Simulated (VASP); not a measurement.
# KSr3 (Pm-3m) in VASP: further runs

KSr3 is run at these levels: PBEsol; tasks: single point.

Everything below comes from runs of VASP 6.6.1. Logs are shortened: lines on timing, memory, paths and dates and some standing lists are left out, and cuts for length are marked.

### 1 The cell of the first run

Symmetry: Pm-3m, No. 221, cubic system. Conventional cell: a = 6.152 Å, b = 6.152 Å, c = 6.152 Å, α = 90.00°, β = 90.00°, γ = 90.00°. K (site symmetry m-3m) has 12 Sr at 4.35 Å within 5.7 Å. Sr (site symmetry 4/mmm) has 4 K at 4.35 Å and 8 Sr at 4.35 Å within 5.7 Å.

### 2 Single point, PBEsol

Input file INCAR:

```
PREC = Accurate
ENCUT = 520
EDIFF = 1E-6
ISMEAR = -1
SIGMA = 0.15
LREAL = False
LASPH = True
NELM = 80
ALGO = Normal
ISIF = 2
LWAVE = False
LCHARG = True
GGA = PS
LELF = True
LVHAR = True
NBANDS = 28
```

Input file KPOINTS:

```
Automatic mesh
0
Gamma
  4 4 4
```

Input file POSCAR:

```
KSr3
1.0
    6.1522970000      0.0000000000      0.0000000000
    0.0000000000      6.1522970000      0.0000000000
    0.0000000000      0.0000000000      6.1522970000
K Sr
1 3
Direct
    0.0000000000      0.0000000000      0.0000000000
    0.5000000000      0.0000000000      0.5000000000
    0.0000000000      0.5000000000      0.5000000000
    0.5000000000      0.5000000000      0.0000000000
```

Potentials or basis: VASP PAW PBE potentials, release 64 (K_sv, Sr_sv).

Launch:

```bash
cat potpaw_PBE.64/K_sv/POTCAR potpaw_PBE.64/Sr_sv/POTCAR > POTCAR
mpirun -np 1 vasp_std > vasp.out
```

OUTCAR:

```text
PREC = Accurate
   ENCUT = 520
   EDIFF = 1E-6
   ISMEAR = -1
   LREAL = False
   LASPH = True
   NELM = 80
   ISIF = 2
   GGA = PS

 ion  position               nearest neighbor table
   1  0.000  0.000  0.000-   2 4.35   3 4.35   4 4.35   2 4.35   3 4.35   3 4.35   4 4.35   3 4.35
                             2 4.35   4 4.35   2 4.35   4 4.35
   2  0.500  0.000  0.500-   1 4.35   3 4.35   4 4.35   1 4.35   4 4.35   3 4.35   4 4.35   4 4.35
                             1 4.35   3 4.35   1 4.35   3 4.35
   3  0.000  0.500  0.500-   1 4.35   2 4.35   4 4.35   1 4.35   4 4.35   1 4.35   2 4.35   1 4.35
                             2 4.35   4 4.35   4 4.35   2 4.35
   4  0.500  0.500  0.000-   1 4.35   2 4.35   3 4.35   2 4.35   3 4.35   1 4.35   2 4.35   2 4.35
                             1 4.35   3 4.35   3 4.35   1 4.35

  LATTYP: Found a simple cubic cell.
 ALAT       =     6.1522970000

  Lattice vectors:

 A1 = (   6.1522970000,   0.0000000000,   0.0000000000)
 A2 = (   0.0000000000,   6.1522970000,   0.0000000000)
 A3 = (   0.0000000000,   0.0000000000,   6.1522970000)

Analysis of symmetry for initial positions (statically):
=====================================================================
 Subroutine PRICEL returns:
 Original cell was already a primitive cell.

 Routine SETGRP: Setting up the symmetry group for a
 simple cubic supercell.

 Subroutine GETGRP returns: Found 48 space group operations
 (whereof 48 operations were pure point group operations)
 out of a pool of 48 trial point group operations.

The static configuration has the point symmetry O_h .

Analysis of symmetry for dynamics (positions and initial velocities):
=====================================================================
 Subroutine PRICEL returns:
 Original cell was already a primitive cell.

 Routine SETGRP: Setting up the symmetry group for a
 simple cubic supercell.

 Subroutine GETGRP returns: Found 48 space group operations
 (whereof 48 operations were pure point group operations)
 out of a pool of 48 trial point group operations.

The dynamic configuration has the point symmetry O_h .

 Subroutine INISYM returns: Found 48 space group operations
 (whereof 48 operations are pure point group operations),
 and found     1 'primitive' translations

----------------------------------------------------------------------------------------

                                     Primitive cell

  volume of cell :     232.8691

  direct lattice vectors                    reciprocal lattice vectors
     6.152297000  0.000000000  0.000000000     0.162540918  0.000000000  0.000000000
     0.000000000  6.152297000  0.000000000     0.000000000  0.162540918  0.000000000
     0.000000000  0.000000000  6.152297000     0.000000000  0.000000000  0.162540918

  length of vectors
     6.152297000  6.152297000  6.152297000     0.162540918  0.162540918  0.162540918

  position of ions in fractional coordinates (direct lattice)
     0.000000000  0.000000000  0.000000000
     0.500000000  0.000000000  0.500000000
     0.000000000  0.500000000  0.500000000
     0.500000000  0.500000000  0.000000000

  ion indices of the primitive-cell ions
   primitive index   ion index
                 1           1
                 2           2
                 3           3
                 4           4

----------------------------------------------------------------------------------------

 KPOINTS: Automatic mesh

Automatic generation of k-mesh.
 Grid dimensions read from file:
 generate k-points for:    4    4    4

 Generating k-lattice:

  Cartesian coordinates                     Fractional coordinates (reciprocal lattice)
     0.040635229  0.000000000  0.000000000     0.250000000  0.000000000  0.000000000
     0.000000000  0.040635229  0.000000000     0.000000000  0.250000000  0.000000000
     0.000000000  0.000000000  0.040635229     0.000000000  0.000000000  0.250000000

  Length of vectors
     0.040635229  0.040635229  0.040635229

  Shift w.r.t. Gamma in fractional coordinates (k-lattice)
     0.000000000  0.000000000  0.000000000

 Subroutine IBZKPT returns following result:
 ===========================================

 Found     10 irreducible k-points:

 Following reciprocal coordinates:
            Coordinates               Weight
  0.000000  0.000000  0.000000      1.000000
  0.250000  0.000000  0.000000      6.000000
  0.500000  0.000000  0.000000      3.000000
  0.250000  0.250000  0.000000     12.000000
  0.500000  0.250000  0.000000     12.000000
  0.500000  0.500000  0.000000      3.000000
  0.250000  0.250000  0.250000      8.000000
  0.500000  0.250000  0.250000     12.000000
  0.500000  0.500000  0.250000      6.000000
  0.500000  0.500000  0.500000      1.000000
   k-points           NKPTS =     10   k-points in BZ     NKDIM =     10   number of bands    NBANDS=     28
   number of dos      NEDOS =    301   number of ions     NIONS =      4
   total plane-waves  NPLWV = 110592
   dimension x,y,z NGX =    48 NGY =   48 NGZ =   48
   dimension x,y,z NGXF=    96 NGYF=   96 NGZF=   96
   ions per type =               1   3
   NGX,Y,Z   is equivalent  to a cutoff of  12.97, 12.97, 12.97 a.u.
   NGXF,Y,Z  is equivalent  to a cutoff of  25.94, 25.94, 25.94 a.u.
 SYSTEM =  unknown system
   PREC   = accura    normal or accurate (medium, high low for compatibility)
   ISTART =      0    job   : 0-new  1-cont  2-samecut
   ICHARG =      2    charge: 1-file 2-atom 10-const
   ISPIN  =      1    spin polarized calculation?
   LNONCOLLINEAR =      F non collinear calculations
   LSORBIT =      F    spin-orbit coupling
   LASPH  =      T    aspherical Exc in radial PAW
   ENCUT  =  520.0 eV  38.22 Ry    6.18 a.u.  11.44 11.44 11.44*2*pi/ulx,y,z
   NELM   =     80;   NELMIN=  2; NELMDL= -5     # of ELM steps
   EDIFF  = 0.1E-05   stopping-criterion for ELM
   LREAL  =      F    real-space projection
   EDIFFG = 0.1E-04   stopping-criterion for IOM
   NSW    =      0    number of steps for IOM
   IBRION =     -1    ionic relax: 0-MD 1-quasi-New 2-CG
   NFREE  =      0    steps in history (QN), initial steepest desc. (CG)
   ISIF   =      2    stress and relaxation
   ISYM   =      2    0-nonsym 1-usesym 2-fastsym
   POTIM  = 0.5000    time-step for ionic-motion
   TEBEG  =    0.0;   TEEND  =   0.0 temperature during run
   PSTRESS=    0.0 pullay stress
   NELECT =      39.0000    total number of electrons
   NUPDOWN=      -1.0000    fix difference up-down
   EMIN   =  10.00;   EMAX   =-10.00  energy-range for DOS
   EFERMI =   0.00;   METHOD = LEGACY
   ISMEAR =    -1;   SIGMA  =   0.15  broadening in eV -4-tet -1-fermi 0-gaus
   EFERMI_NEDOS =   21; number of points for ismear=-14 and -15
   IALGO  =     38    algorithm
   IMIX   =      4    mixing-type and parameters
     AMIX     =   0.40;   BMIX     =  1.00
     AMIX_MAG =   1.60;   BMIX_MAG =  1.00
  volume/ion in A,a.u.               =      58.22       392.87
  Fermi-wavevector in a.u.,A,eV,Ry     =   0.902386  1.705263 11.079234  0.814301
  Thomas-Fermi vector in A             =   2.025583
   LORBIT       =      0    0 simple, 1 ext, 2 COOP (PROOUT), +10 PAW based schemes
   GGA     = PS    functional components
   LHFCALC =     F    Hartree Fock is set to
   AEXX    =    0.0000 exact exchange contribution
   IVDW    =     0    specifies the selected vdW correction
   LEPSILON=     F    determine dielectric tensor
   LRPA    =     F    only Hartree local field effects (RPA)
 non-spin polarized calculation
  energy-cutoff  :      520.00
  volume of cell :      232.87
 maximum number of plane-waves:      6302
 NGX is ok and might be reduce to    48
   NGX = 23   NGY = 23   NGZ = 23

 number of electron      39.0000002 magnetization

 Free energy of the ion-electron system (eV)
  ---------------------------------------------------
  ext. energy  EPLUGINS =         0.00000000
  ---------------------------------------------------
  free energy    TOTEN  =        -6.38250868 eV

  energy without entropy =       -6.03035702  energy(sigma->0) =       -6.20643285

 E-fermi :   0.9887     XC(G=0):  -7.0407

 val. band max:        0.9409693476   @ k =   0.5000   0.2500   0.2500
 cond. band min:       0.9971649333   @ k =   0.5000   0.2500   0.0000
 fundamental gap:      0.0561955857
 Fermi energy:         0.9886966729

 k-point     1 :       0.0000    0.0000    0.0000
  band No.  band energies     occupation
      1     -35.7731      2.00000
      2     -35.7626      2.00000
      3     -35.7626      2.00000
      4     -30.1298      2.00000
      5     -17.8058      2.00000
      6     -17.8058      2.00000
[... 20 lines left out ...]
     27       3.6971      0.00000
     28       3.6971      0.00000

 k-point     2 :       0.2500    0.0000    0.0000
  band No.  band energies     occupation
      1     -35.7718      2.00000
      2     -35.7639      2.00000
      3     -35.7626      2.00000
      4     -30.1298      2.00000
      5     -17.7974      2.00000
      6     -17.7974      2.00000
[... 20 lines left out ...]
     27       3.3260      0.00000
     28       3.7979      0.00000

 k-point     3 :       0.5000    0.0000    0.0000
  band No.  band energies     occupation
      1     -35.7696      2.00000
      2     -35.7661      2.00000
      3     -35.7626      2.00000
      4     -30.1298      2.00000
      5     -17.7855      2.00000
      6     -17.7855      2.00000
[... 20 lines left out ...]
     27       3.0715      0.00000
     28       3.1462      0.00000

 k-point     4 :       0.2500    0.2500    0.0000
  band No.  band energies     occupation
      1     -35.7706      2.00000
      2     -35.7643      2.00000
      3     -35.7633      2.00000
      4     -30.1298      2.00000
      5     -17.8016      2.00000
      6     -17.7888      2.00000
[... 144 lines left out ...]
     27       3.1160      0.00000
     28       3.4784      0.00000

 k-point     9 :       0.5000    0.5000    0.2500
  band No.  band energies     occupation
      1     -35.7661      2.00000
      2     -35.7661      2.00000
      3     -35.7661      2.00000
      4     -30.1297      2.00000
      5     -17.8091      2.00000
      6     -17.8006      2.00000
[... 20 lines left out ...]
     27       3.1614      0.00000
     28       3.2716      0.00000

 k-point    10 :       0.5000    0.5000    0.5000
  band No.  band energies     occupation
      1     -35.7661      2.00000
      2     -35.7661      2.00000
      3     -35.7661      2.00000
      4     -30.1297      2.00000
      5     -17.8180      2.00000
      6     -17.8093      2.00000
[... 20 lines left out ...]
     27       3.0607      0.00000
     28       3.4906      0.00000

------------------------ aborting loop because EDIFF is reached ----------------------------------------

  FORCE on cell =-STRESS in cart. coord.  units (eV):
  Direction    XX          YY          ZZ          XY          YZ          ZX
  --------------------------------------------------------------------------------------
  -------------------------------------------------------------------------------------
  Total       -0.5294347     -0.5294347     -0.5294347     -0.0000000     -0.0000000      0.0000000
  in kB       -3.6425966     -3.6425966     -3.6425966     -0.0000000     -0.0000000      0.0000000
  external PRESSURE =      -3.6425966 kB  Pullay stress =       0.0000000 kB

 VOLUME and BASIS-vectors are now :
 -----------------------------------------------------------------------------
  energy-cutoff  :      520.00
  volume of cell :      232.87
      direct lattice vectors                 reciprocal lattice vectors
     6.152297000  0.000000000  0.000000000     0.162540918  0.000000000  0.000000000
     0.000000000  6.152297000  0.000000000     0.000000000  0.162540918  0.000000000
     0.000000000  0.000000000  6.152297000     0.000000000  0.000000000  0.162540918

 POSITION                                       TOTAL-FORCE (eV/Angst)
 -----------------------------------------------------------------------------------
      0.00000      0.00000      0.00000         0.000000      0.000000      0.000000
      3.07615      0.00000      3.07615         0.000000      0.000000      0.000000
      0.00000      3.07615      3.07615         0.000000      0.000000      0.000000
      3.07615      3.07615      0.00000         0.000000      0.000000      0.000000
 -----------------------------------------------------------------------------------
    total drift:                                0.000000     -0.000000     -0.000000

  FREE ENERGIE OF THE ION-ELECTRON SYSTEM (eV)
  ---------------------------------------------------
  free  energy   TOTEN  =        -6.3825086767 eV

  energy  without entropy=       -6.0303570160  energy(sigma->0) =       -6.20643285
```

It took 52 s on 1 thread of Intel Xeon Platinum 8375C at 2.90GHz (Ice Lake), shared host; peak memory 0.34 GiB.

Results:

```
Free energy : -6.3825 eV
Pressure    : -0.4 GPa
```

Caveat: the PAW data sets were made with another functional, which shifts forces and pressure a little.

### 3 Single point, PBEsol

This run uses another cell than the first one, of 60.55 Å³/atom, 1.040 times its volume.

Input file INCAR:

```
SYSTEM = KSr3
  PREC = Accurate
  ENCUT = 520
  EDIFF = 1E-6
  ISMEAR = -1
  SIGMA = 0.15
  LREAL = .FALSE.
  LASPH = .TRUE.
  NELM = 80
  ALGO = Normal
  ISIF = 2
  LWAVE = .FALSE.
  LCHARG = .TRUE.
  GGA = PS
  LELF = .TRUE.
  LVHAR = .TRUE.
  NBANDS = 28
```

Input file KPOINTS:

```
Automatic mesh
0
G
  4 4 4
  0 0 0
```

Input file POSCAR:

```
KSr3
1.0
    6.2332575606      0.0000000000      0.0000000000
    0.0000000000      6.2332575606      0.0000000000
    0.0000000000      0.0000000000      6.2332575606
K Sr
1 3
Direct
    0.0000000000      0.0000000000      0.0000000000
    0.5000000000      0.0000000000      0.5000000000
    0.0000000000      0.5000000000      0.5000000000
    0.5000000000      0.5000000000      0.0000000000
```

Potentials or basis: VASP PAW PBE potentials, release 64 (K_sv, Sr_sv).

Launch:

```bash
cat potpaw_PBE.64/K_sv/POTCAR potpaw_PBE.64/Sr_sv/POTCAR > POTCAR
mpirun -np 1 vasp_std > vasp.out
```

OUTCAR:

```text
SYSTEM = KSr3
   PREC = Accurate
   ENCUT = 520
   EDIFF = 1E-6
   ISMEAR = -1
   LREAL = .FALSE.
   LASPH = .TRUE.
   NELM = 80
   ISIF = 2
   GGA = PS

 ion  position               nearest neighbor table
   1  0.000  0.000  0.000-   2 4.41   3 4.41   4 4.41   2 4.41   3 4.41   3 4.41   4 4.41   3 4.41
                             2 4.41   4 4.41   2 4.41   4 4.41
   2  0.500  0.000  0.500-   1 4.41   3 4.41   4 4.41   1 4.41   4 4.41   3 4.41   4 4.41   4 4.41
                             1 4.41   3 4.41   1 4.41   3 4.41
   3  0.000  0.500  0.500-   1 4.41   2 4.41   4 4.41   1 4.41   4 4.41   1 4.41   2 4.41   1 4.41
                             2 4.41   4 4.41   4 4.41   2 4.41
   4  0.500  0.500  0.000-   1 4.41   2 4.41   3 4.41   2 4.41   3 4.41   1 4.41   2 4.41   2 4.41
[... 497 lines left out ...]
  Total       -1.0104402     -1.0104402     -1.0104402     -0.0000000      0.0000000     -0.0000000
  in kB       -6.6846085     -6.6846085     -6.6846085     -0.0000000      0.0000000     -0.0000000
  external PRESSURE =      -6.6846085 kB  Pullay stress =       0.0000000 kB

 VOLUME and BASIS-vectors are now :
 -----------------------------------------------------------------------------
  energy-cutoff  :      520.00
  volume of cell :      242.18
      direct lattice vectors                 reciprocal lattice vectors
     6.233257561  0.000000000  0.000000000     0.160429758  0.000000000  0.000000000
     0.000000000  6.233257561  0.000000000     0.000000000  0.160429758  0.000000000
     0.000000000  0.000000000  6.233257561     0.000000000  0.000000000  0.160429758

 POSITION                                       TOTAL-FORCE (eV/Angst)
 -----------------------------------------------------------------------------------
      0.00000      0.00000      0.00000         0.000000      0.000000      0.000000
      3.11663      0.00000      3.11663         0.000000      0.000000      0.000000
      0.00000      3.11663      3.11663         0.000000      0.000000      0.000000
      3.11663      3.11663      0.00000         0.000000      0.000000      0.000000
 -----------------------------------------------------------------------------------
    total drift:                                0.000000     -0.000000     -0.000000

  FREE ENERGIE OF THE ION-ELECTRON SYSTEM (eV)
  ---------------------------------------------------
  free  energy   TOTEN  =        -6.3526686001 eV

  energy  without entropy=       -5.9983866330  energy(sigma->0) =       -6.17552762
```

OSZICAR:

```text
N       E                     dE             d eps       ncg     rms          rms(c)
DAV:   1     0.267754421901E+03    0.26775E+03   -0.17080E+04   560   0.116E+03
DAV:   2     0.158648689604E+02   -0.25189E+03   -0.24887E+03   648   0.294E+02
DAV:   3    -0.509567900397E+01   -0.20961E+02   -0.20674E+02   892   0.628E+01
DAV:   4    -0.629871140771E+01   -0.12030E+01   -0.11968E+01   804   0.135E+01
DAV:   5    -0.636114872324E+01   -0.62437E-01   -0.62409E-01   816   0.256E+00    0.189E+01
DAV:   6    -0.635313909115E+01    0.80096E-02   -0.54895E-02   724   0.139E+00    0.105E+01
DAV:   7    -0.635225773033E+01    0.88136E-03   -0.49957E-02   632   0.153E+00    0.620E-01
DAV:   8    -0.635253910341E+01   -0.28137E-03   -0.98952E-03   880   0.379E-01    0.172E-01
DAV:   9    -0.635262235267E+01   -0.83249E-04   -0.46483E-04   792   0.602E-02    0.879E-02
DAV:  10    -0.635266549383E+01   -0.43141E-04   -0.50512E-05   768   0.410E-02    0.530E-02
DAV:  11    -0.635267010135E+01   -0.46075E-05   -0.92753E-06   824   0.174E-02    0.100E-02
DAV:  12    -0.635266904007E+01    0.10613E-05   -0.11924E-06   436   0.686E-03    0.233E-03
DAV:  13    -0.635266860008E+01    0.43999E-06   -0.15811E-07   388   0.257E-03
   1 F= -.63526686E+01 E0= -.61755276E+01  d E =-.354282E+00
```

Run time: 52 s. Hardware: 1 thread of Intel Xeon Platinum 8375C at 2.90GHz (Ice Lake), shared host; peak memory 0.34 GiB.

Results:

* Free energy: -6.3527 eV
* Pressure: -0.7 GPa

Caveat: the PAW data sets were made with another functional, which shifts forces and pressure a little.

### 4 Single point, PBEsol

This run uses another cell than the first one, of 62.87 Å³/atom, 1.080 times its volume.

Input file INCAR:

```
SYSTEM = KSr3
PREC     = Accurate       ! precision mode
ENCUT    = 520            ! plane-wave cutoff, eV
EDIFF    = 1E-6           ! SCF threshold, eV
ISMEAR   = -1             ! smearing method
SIGMA    = 0.15           ! smearing width, eV
LREAL    = .FALSE.        ! projectors in reciprocal space
LASPH    = .TRUE.         ! aspherical terms in the spheres
NELM     = 60             ! most SCF steps
ALGO     = Normal         ! electronic algorithm
ISIF     = 2              ! what is computed and relaxed
LWAVE    = .FALSE.        ! write WAVECAR
LCHARG   = .TRUE.         ! write CHGCAR
GGA      = PS             ! functional
LELF     = .TRUE.         ! ELF
LVHAR    = .TRUE.       
NBANDS   = 28             ! bands
```

KPOINTS is that of step 3.

Input file POSCAR:

```
KSr3
1.0
    6.3121679321      0.0000000000      0.0000000000
    0.0000000000      6.3121679321      0.0000000000
    0.0000000000      0.0000000000      6.3121679321
K Sr
1 3
Direct
    0.0000000000      0.0000000000      0.0000000000
    0.5000000000      0.0000000000      0.5000000000
    0.0000000000      0.5000000000      0.5000000000
    0.5000000000      0.5000000000      0.0000000000
```

Launch:

```bash
cat potpaw_PBE.64/K_sv/POTCAR potpaw_PBE.64/Sr_sv/POTCAR > POTCAR
mpirun -np 1 vasp_std > vasp.out
```

It took 50 s on 1 thread of Intel Xeon Platinum 8375C at 2.90GHz (Ice Lake), shared host; peak memory 0.34 GiB.

It converged, with:

```yaml
Free_energy: -6.3066 eV
Pressure: -0.9 GPa
```

Levels at points of the mesh, in eV from the Fermi level:
```csv
k point,band 17,band 18,band 19,band 20,band 21,band 22,band 23,band 24
"(0.00, 0.00, 0.00)",-3.17,-0.27,-0.16,-0.16,0.73,0.73,0.73,1.04
"(0.50, 0.00, 0.00)",-2.23,-1.87,0.25,0.62,0.77,0.77,0.90,0.90
"(0.50, 0.50, 0.00)",-1.24,-1.21,-1.21,-0.69,0.80,1.07,1.23,1.23
"(0.50, 0.50, 0.50)",-0.88,-0.88,-0.88,-0.35,-0.03,0.24,0.24,0.24
```

Caveat: the PAW data sets were made with another functional, which shifts forces and pressure a little.

[end of part 1 of 2]
